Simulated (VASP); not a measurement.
# Li2MnO2 (P-3m1) in VASP: notebook

Li2MnO2 is run at these levels: PBEsol; tasks: single point.

Program: VASP 6.6.1. These are calculated values, not measurements. Logs are shortened: lines on timing, memory, paths and dates and some standing lists are left out, and cuts for length are marked.

**1. The cell of the first run**

It takes space group P-3m1 (No. 164, trigonal). Conventional cell: a = 3.195 Å, b = 3.195 Å, c = 5.303 Å, α = 90.00°, β = 90.00°, γ = 120.00°. Within 2.5 Å of Li (site symmetry 3m) lie 4 O at 1.91 to 1.99 Å and 3 Li at 2.18 Å. Mn (site symmetry -3m) has 6 O at 2.27 Å and 6 Li at 2.78 Å within 3.0 Å. O (site symmetry 3m) has 4 Li at 1.91 to 1.99 Å and 3 Mn at 2.27 Å within 2.5 Å.

**2. Single point, PBEsol, collinear spin, ferromagnetic start**

Input file INCAR:

```
SYSTEM = Li2MnO2
ALGO     = Normal         ! electronic algorithm
EDIFF    = 1E-6           ! SCF threshold, eV
ENCUT    = 750            ! plane-wave cutoff, eV
GGA      = PS             ! functional
GGA_COMPAT= .FALSE.      
ISIF     = 2              ! what is computed and relaxed
ISMEAR   = 0              ! smearing method
ISPIN    = 2              ! spin polarisation
LASPH    = .TRUE.         ! aspherical terms in the spheres
LCHARG   = .FALSE.        ! write CHGCAR
LMAXMIX  = 4              ! l up to which the mixer works
LORBIT   = 11             ! projections on sites
LREAL    = .FALSE.        ! projectors in reciprocal space
LWAVE    = .FALSE.        ! write WAVECAR
MAGMOM   = 0 0 2.8 0 0    ! initial moments
NBANDS   = 28             ! bands
NELM     = 200            ! most SCF steps
PREC     = Accurate       ! precision mode
SIGMA    = 0.02           ! smearing width, eV
```

Input file KPOINTS:

```
k-points
0
G
  4 4 2
  0 0 0
```

Input file POSCAR:

```
Li2MnO2
1.0
    3.1950000000      0.0000000000      0.0000000000
   -1.5975000000      2.7669511651      0.0000000000
    0.0000000000      0.0000000000      5.3030000000
Li Mn O
2 1 2
Direct
    0.6666666667      0.3333333333      0.3910000000
    0.3333333333      0.6666666667      0.6090000000
    0.0000000000      0.0000000000      0.0000000000
    0.3333333333      0.6666666667      0.2490000000
    0.6666666667      0.3333333333      0.7510000000
```

Potentials or basis: VASP PAW PBE potentials, release 64 (Li_sv, Mn_pv, O).

Launch:

```sh
$ cat potpaw_PBE.64/Li_sv/POTCAR potpaw_PBE.64/Mn_pv/POTCAR potpaw_PBE.64/O/POTCAR > POTCAR
$ mpirun -np 1 vasp_std > vasp.out
```

OUTCAR:

```text
SYSTEM = Li2MnO2
   EDIFF = 1E-6
   ENCUT = 750
   GGA = PS
   ISIF = 2
   ISMEAR = 0
   ISPIN = 2
   LASPH = .TRUE.
   LORBIT = 11
   LREAL = .FALSE.
   NELM = 200
   PREC = Accurate

 ion  position               nearest neighbor table
   1  0.667  0.333  0.391-   5 1.91   4 1.99   4 1.99   4 1.99   2 2.18   2 2.18   2 2.18   3 2.78
                             3 2.78   3 2.78
   2  0.333  0.667  0.609-   4 1.91   5 1.99   5 1.99   5 1.99   1 2.18   1 2.18   1 2.18   3 2.78
                             3 2.78   3 2.78
   3  0.000  0.000  0.000-   4 2.27   5 2.27   5 2.27   4 2.27   5 2.27   4 2.27   1 2.78   2 2.78
                             2 2.78   1 2.78   1 2.78   2 2.78
   4  0.333  0.667  0.249-   2 1.91   1 1.99   1 1.99   1 1.99   3 2.27   3 2.27   3 2.27
   5  0.667  0.333  0.751-   1 1.91   2 1.99   2 1.99   2 1.99   3 2.27   3 2.27   3 2.27

  LATTYP: Found a hexagonal cell.
 ALAT       =     3.1950000000
 C/A-ratio  =     1.6597809077

  Lattice vectors:

 A1 = (   3.1950000000,   0.0000000000,   0.0000000000)
 A2 = (  -1.5975000000,   2.7669511651,   0.0000000000)
 A3 = (   0.0000000000,   0.0000000000,   5.3030000000)

Analysis of symmetry for initial positions (statically):
=====================================================================
 Subroutine PRICEL returns:
 Original cell was already a primitive cell.

 Routine SETGRP: Setting up the symmetry group for a
 hexagonal supercell.

 Subroutine GETGRP returns: Found 12 space group operations
 (whereof 12 operations were pure point group operations)
 out of a pool of 24 trial point group operations.

The static configuration has the point symmetry D_3d.

Analysis of symmetry for dynamics (positions and initial velocities):
=====================================================================
 Subroutine PRICEL returns:
 Original cell was already a primitive cell.

 Routine SETGRP: Setting up the symmetry group for a
 hexagonal supercell.

 Subroutine GETGRP returns: Found 12 space group operations
 (whereof 12 operations were pure point group operations)
 out of a pool of 24 trial point group operations.

The dynamic configuration has the point symmetry D_3d.

Analysis of structural, dynamic, and magnetic symmetry:
=====================================================================
 Subroutine PRICEL returns:
 Original cell was already a primitive cell.

 Routine SETGRP: Setting up the symmetry group for a
 hexagonal supercell.

 Subroutine GETGRP returns: Found 12 space group operations
 (whereof 12 operations were pure point group operations)
 out of a pool of 24 trial point group operations.

The overall configuration has the point symmetry D_3d.

[... 122 lines left out ...]
 maximum number of plane-waves:      2208
 NGX is ok and might be reduce to    30
   NGX = 15   NGY = 15   NGZ = 23

 number of electron      31.0000007 magnetization       5.0003327

 Free energy of the ion-electron system (eV)
  ---------------------------------------------------
  ext. energy  EPLUGINS =         0.00000000
  ---------------------------------------------------
  free energy    TOTEN  =       -31.86534773 eV

  energy without entropy =      -31.86534773  energy(sigma->0) =      -31.86534773

 E-fermi :   5.0026     XC(G=0): -10.9219

 val. band max:        4.8931759734   @ k =   0.5000   0.0000   0.0000
 cond. band min:       6.0363325833   @ k =   0.5000   0.0000   0.0000
 fundamental gap:      1.1431566099
 Fermi energy:         5.0025841965

 spin component 1

 k-point     1 :       0.0000    0.0000    0.0000
  band No.  band energies     occupation
      1     -44.5988      1.00000
      2     -44.5776      1.00000
      3     -44.5776      1.00000
      4     -39.6568      1.00000
      5     -39.3690      1.00000
      6     -13.5239      1.00000
[... 229 lines left out ...]
     26      18.7929      0.00000
     27      19.7444      0.00000
 Fermi energy:         5.0025841965

 spin component 2

 k-point     1 :       0.0000    0.0000    0.0000
  band No.  band energies     occupation
      1     -39.8580      1.00000
      2     -39.8330      1.00000
      3     -39.8330      1.00000
      4     -39.6457      1.00000
      5     -39.3559      1.00000
      6     -13.2419      1.00000
[... 229 lines left out ...]
     26      19.6156      0.00000
     27      20.7022      0.00000
 [bands above 27 left out]

------------------------ aborting loop because EDIFF is reached ----------------------------------------

  FORCE on cell =-STRESS in cart. coord.  units (eV):
  Direction    XX          YY          ZZ          XY          YZ          ZX
  --------------------------------------------------------------------------------------
  -------------------------------------------------------------------------------------
  Total       -1.0595164     -1.0595164     -1.4926420     -0.0000000     -0.0000000      0.0000000
  in kB      -36.2096460    -36.2096460    -51.0119880     -0.0000000     -0.0000000      0.0000000
  external PRESSURE =     -41.1437600 kB  Pullay stress =       0.0000000 kB

 VOLUME and BASIS-vectors are now :
 -----------------------------------------------------------------------------
  energy-cutoff  :      750.00
  volume of cell :       46.88
      direct lattice vectors                 reciprocal lattice vectors
     3.195000000  0.000000000  0.000000000     0.312989045  0.180704310  0.000000000
    -1.597500000  2.766951165  0.000000000     0.000000000  0.361408619  0.000000000
     0.000000000  0.000000000  5.303000000     0.000000000  0.000000000  0.188572506

 POSITION                                       TOTAL-FORCE (eV/Angst)
 -----------------------------------------------------------------------------------
      1.59750      0.92232      2.07347         0.000000      0.000000     -0.965519
     -0.00000      1.84463      3.22953        -0.000000      0.000000      0.965519
      0.00000      0.00000      0.00000        -0.000000      0.000000      0.000000
     -0.00000      1.84463      1.32045         0.000000      0.000000     -0.117379
      1.59750      0.92232      3.98255         0.000000     -0.000000      0.117379
 -----------------------------------------------------------------------------------
    total drift:                               -0.000000     -0.000000      0.000000

  FREE ENERGIE OF THE ION-ELECTRON SYSTEM (eV)
  ---------------------------------------------------
  free  energy   TOTEN  =       -31.8653477263 eV

  energy  without entropy=      -31.8653477263  energy(sigma->0) =      -31.86534773

 total charge

# of ion       s       p       d       tot
------------------------------------------
    1        2.038   0.100   0.000   2.138
    2        2.038   0.100   0.000   2.138
    3        0.200   6.170   4.955  11.324
    4        1.537   3.442   0.000   4.979
    5        1.537   3.442   0.000   4.979
--------------------------------------------------
tot          7.350  13.253   4.955  25.558

 magnetization (x)

# of ion       s       p       d       tot
------------------------------------------
    1        0.002   0.004   0.000   0.006
    2        0.002   0.004   0.000   0.006
    3        0.024   0.020   4.401   4.445
    4        0.013   0.112   0.000   0.125
    5        0.013   0.112   0.000   0.125
--------------------------------------------------
tot          0.053   0.252   4.401   4.706
```

It took 88 s on 1 thread of AMD EPYC 7R13, shared host; peak memory 0.24 GiB.

What came out:

- Free energy: -31.8653 eV
- Pressure: -4.1 GPa
- Largest force: 0.966 eV/Å
- Band gap on the k mesh: 1.14 eV
- Net moment: 5.00 μB per cell
- Site moments: Li +0.01; Mn +4.45; O +0.12 μB
- Valence electrons inside the program's atomic spheres: Li 2.14; Mn 11.32; O 4.98

Forces on the atoms (eV/Å):
```
Li   0.000  0.000 -0.966
Li   0.000  0.000  0.966
Mn   0.000  0.000  0.000
O    0.000  0.000 -0.117
O    0.000  0.000  0.117
```

Stress tensor (GPa, compression positive):
```
-3.62  0.00  0.00
 0.00 -3.62  0.00
 0.00  0.00 -5.10
```

Caveat: the k points lie up to 0.59 Å⁻¹ apart; the PAW data sets were made with another functional, which shifts forces and pressure a little; a cell with one magnetic atom can't hold antiferromagnetic order, which such compounds often take. A k mesh can miss the band edges.

**3. Single point, PBEsol, collinear spin, ferromagnetic start**

Input file INCAR:

```
ALGO = Normal
EDIFF = 1E-6
ENCUT = 750
GGA = PS
GGA_COMPAT = False
ISIF = 2
ISMEAR = 0
ISPIN = 2
LASPH = True
LCHARG = True
LELF = True
LMAXMIX = 4
LORBIT = 11
LREAL = False
LVHAR = True
LWAVE = False
MAGMOM = 0 0 2.8 0 0
NBANDS = 28
NELM = 200
PREC = Accurate
SIGMA = 0.02
```

Input file KPOINTS:

```
k-points
0
Gamma
  6 6 3
```

POSCAR is that of step 2.

Potentials or basis: VASP PAW PBE potentials, release 64 (Li_sv, Mn_pv, O).

Launch:

```sh
$ cat potpaw_PBE.64/Li_sv/POTCAR potpaw_PBE.64/Mn_pv/POTCAR potpaw_PBE.64/O/POTCAR > POTCAR
$ mpirun -np 1 vasp_std > vasp.out
```

It took 3 min on 1 thread of AMD EPYC 7R13, shared host; peak memory 0.26 GiB.

Results (log left out):

| Quantity | Value |
| --- | --- |
| Free energy | -31.8748 eV |
| Pressure | -4.2 GPa |
| Largest force | 0.961 eV/Å |
| Band gap on the k mesh | 1.14 eV |
| Net moment | 5.00 μB per cell |
| Site moments | Li +0.01; Mn +4.44; O +0.12 μB |
| Valence electrons inside the program's atomic spheres | Li 2.14; Mn 11.32; O 4.98 |

Forces on the atoms (eV/Å):
```
Li   0.000  0.000 -0.961
Li   0.000  0.000  0.961
Mn   0.000  0.000  0.000
O    0.000  0.000 -0.125
O    0.000  0.000  0.125
```

Stress tensor (GPa, compression positive):
```
-3.73  0.00  0.00
 0.00 -3.73  0.00
 0.00  0.00 -5.06
```

Levels at points of the mesh, in eV from the valence-band top:
Spin up:
| k point | band 16 | band 17 | band 18 | band 19 | band 20 | band 21 |
| --- | --- | --- | --- | --- | --- | --- |
| (0.00, 0.00, 0.00) | -1.85 | -0.26 | -0.26 | 1.46 | 5.31 | 7.53 |
| (0.50, 0.00, 0.00) | -1.25 | -0.21 | 0.00 | 5.18 | 5.66 | 6.92 |
Spin down:
| k point | band 9 | band 10 | band 11 | band 12 | band 13 | band 14 | band 15 | band 16 | band 17 | band 18 |
| --- | --- | --- | --- | --- | --- | --- | --- | --- | --- | --- |
| (0.00, 0.00, 0.00) | -3.23 | -3.23 | -2.48 | -2.25 | -2.25 | 1.99 | 2.15 | 2.15 | 2.28 | 3.17 |
| (0.50, 0.00, 0.00) | -4.71 | -3.83 | -3.67 | -3.45 | -3.23 | 1.14 | 2.96 | 2.96 | 3.37 | 3.59 |

Caveat: the cell stands under tension; the PAW data sets were made with another functional, which shifts forces and pressure a little; a cell with one magnetic atom can't hold antiferromagnetic order, which such compounds often take.

**4. Single point, PBEsol, collinear spin, ferromagnetic start**

Input file INCAR:

```
SYSTEM = Li2MnO2
ALGO     = Normal         ! electronic algorithm
EDIFF    = 1E-6           ! SCF threshold, eV
ENCUT    = 750            ! plane-wave cutoff, eV
GGA      = PS             ! functional
GGA_COMPAT= .False.      
ISIF     = 2              ! what is computed and relaxed
ISMEAR   = 0              ! smearing method
ISPIN    = 2              ! spin polarisation
LASPH    = .True.         ! aspherical terms in the spheres
LCHARG   = .False.        ! write CHGCAR
LMAXMIX  = 4              ! l up to which the mixer works
LORBIT   = 11             ! projections on sites
LREAL    = .False.        ! projectors in reciprocal space
LWAVE    = .False.        ! write WAVECAR
MAGMOM   = 0 0 2.8 0 0    ! initial moments
NBANDS   = 28             ! bands
NELM     = 200            ! most SCF steps
PREC     = Accurate       ! precision mode
SIGMA    = 0.02           ! smearing width, eV
```

Input file KPOINTS:

```
k-points
0
Gamma
  8 8 4
  0 0 0
```

POSCAR is that of step 3.

Launch:

```sh
$ cat potpaw_PBE.64/Li_sv/POTCAR potpaw_PBE.64/Mn_pv/POTCAR potpaw_PBE.64/O/POTCAR > POTCAR
$ mpirun -np 1 vasp_std > vasp.out
```

It took 5.1 min on 1 thread of AMD EPYC 7R13, shared host; peak memory 0.31 GiB.

It converged, with:

| Item | Value |
| --- | --- |
| Free energy | -31.8751 eV |
| Pressure | -4.2 GPa |
| Largest force | 0.961 eV/Å |
| Band gap on the k mesh | 1.14 eV |
| Net moment | 5.00 μB per cell |
| Site moments | Li +0.01; Mn +4.44; O +0.12 μB |
| Valence electrons inside the program's atomic spheres | Li 2.14; Mn 11.32; O 4.98 |

Forces in eV/Å, atoms in the order of the input:
```
Li   0.000  0.000 -0.961
Li   0.000  0.000  0.961
Mn   0.000  0.000  0.000
O    0.000  0.000 -0.125
O    0.000  0.000  0.125
```

Stress tensor (GPa, compression positive):
```
-3.75  0.00  0.00
 0.00 -3.75  0.00
 0.00  0.00 -5.08
```

Levels at points of the mesh, in eV from the valence-band top:
Spin up:
```tsv
k point	band 15	band 16	band 17	band 18	band 19	band 20	band 21	band 22
(0.00, 0.00, 0.00)	-2.01	-1.85	-0.26	-0.26	1.46	5.31	7.53	11.24
(0.50, 0.00, 0.00)	-1.48	-1.25	-0.21	0.00	5.18	5.66	6.92	9.33
(0.00, 0.00, 0.50)	-2.02	-1.70	-0.07	-0.07	2.82	3.89	7.48	10.85
(0.50, 0.00, 0.50)	-1.48	-1.24	-0.27	-0.16	3.36	6.22	7.47	9.95
```
Spin down:
| k point | band 11 | band 12 | band 13 | band 14 | band 15 | band 16 |
| --- | --- | --- | --- | --- | --- | --- |
| (0.00, 0.00, 0.00) | -2.48 | -2.25 | -2.25 | 1.99 | 2.15 | 2.15 |
| (0.50, 0.00, 0.00) | -3.67 | -3.45 | -3.23 | 1.14 | 2.96 | 2.96 |
| (0.00, 0.00, 0.50) | -3.05 | -2.50 | -2.50 | 2.11 | 2.12 | 2.12 |
| (0.50, 0.00, 0.50) | -3.67 | -3.22 | -2.97 | 1.24 | 2.96 | 2.96 |

Caveat: the cell stands under tension; the PAW data sets were made with another functional, which shifts forces and pressure a little; a cell with one magnetic atom can't hold antiferromagnetic order, which such compounds often take.

**5. Summary**

| k mesh | gap on the mesh (eV) | pressure (GPa) | moment (μB) | largest force (eV/Å) |
| --- | --- | --- | --- | --- |
| 4 × 4 × 2 | 1.14 | -4.1 | 5.00 | 0.97 |
| 6 × 6 × 3 | 1.14 | -4.2 | 5.00 | 0.96 |
| 8 × 8 × 4 | 1.14 | -4.2 | 5.00 | 0.96 |

Alike in all rows: task single point; level PBEsol; potentials or basis VASP PAW PBE potentials, release 64 (Li_sv, Mn_pv, O); spin collinear, ferromagnetic start; cell as given; cutoff (eV) 750; smearing gaussian 0.02 eV.

Caveats: some runs use coarse meshes; the PAW data sets were made with another functional, which shifts forces and pressure a little; a cell with one magnetic atom can't hold antiferromagnetic order, which such compounds often take; the cell stands under tension (at least some runs).

Absolute energies hang on the potentials; compare differences alone.
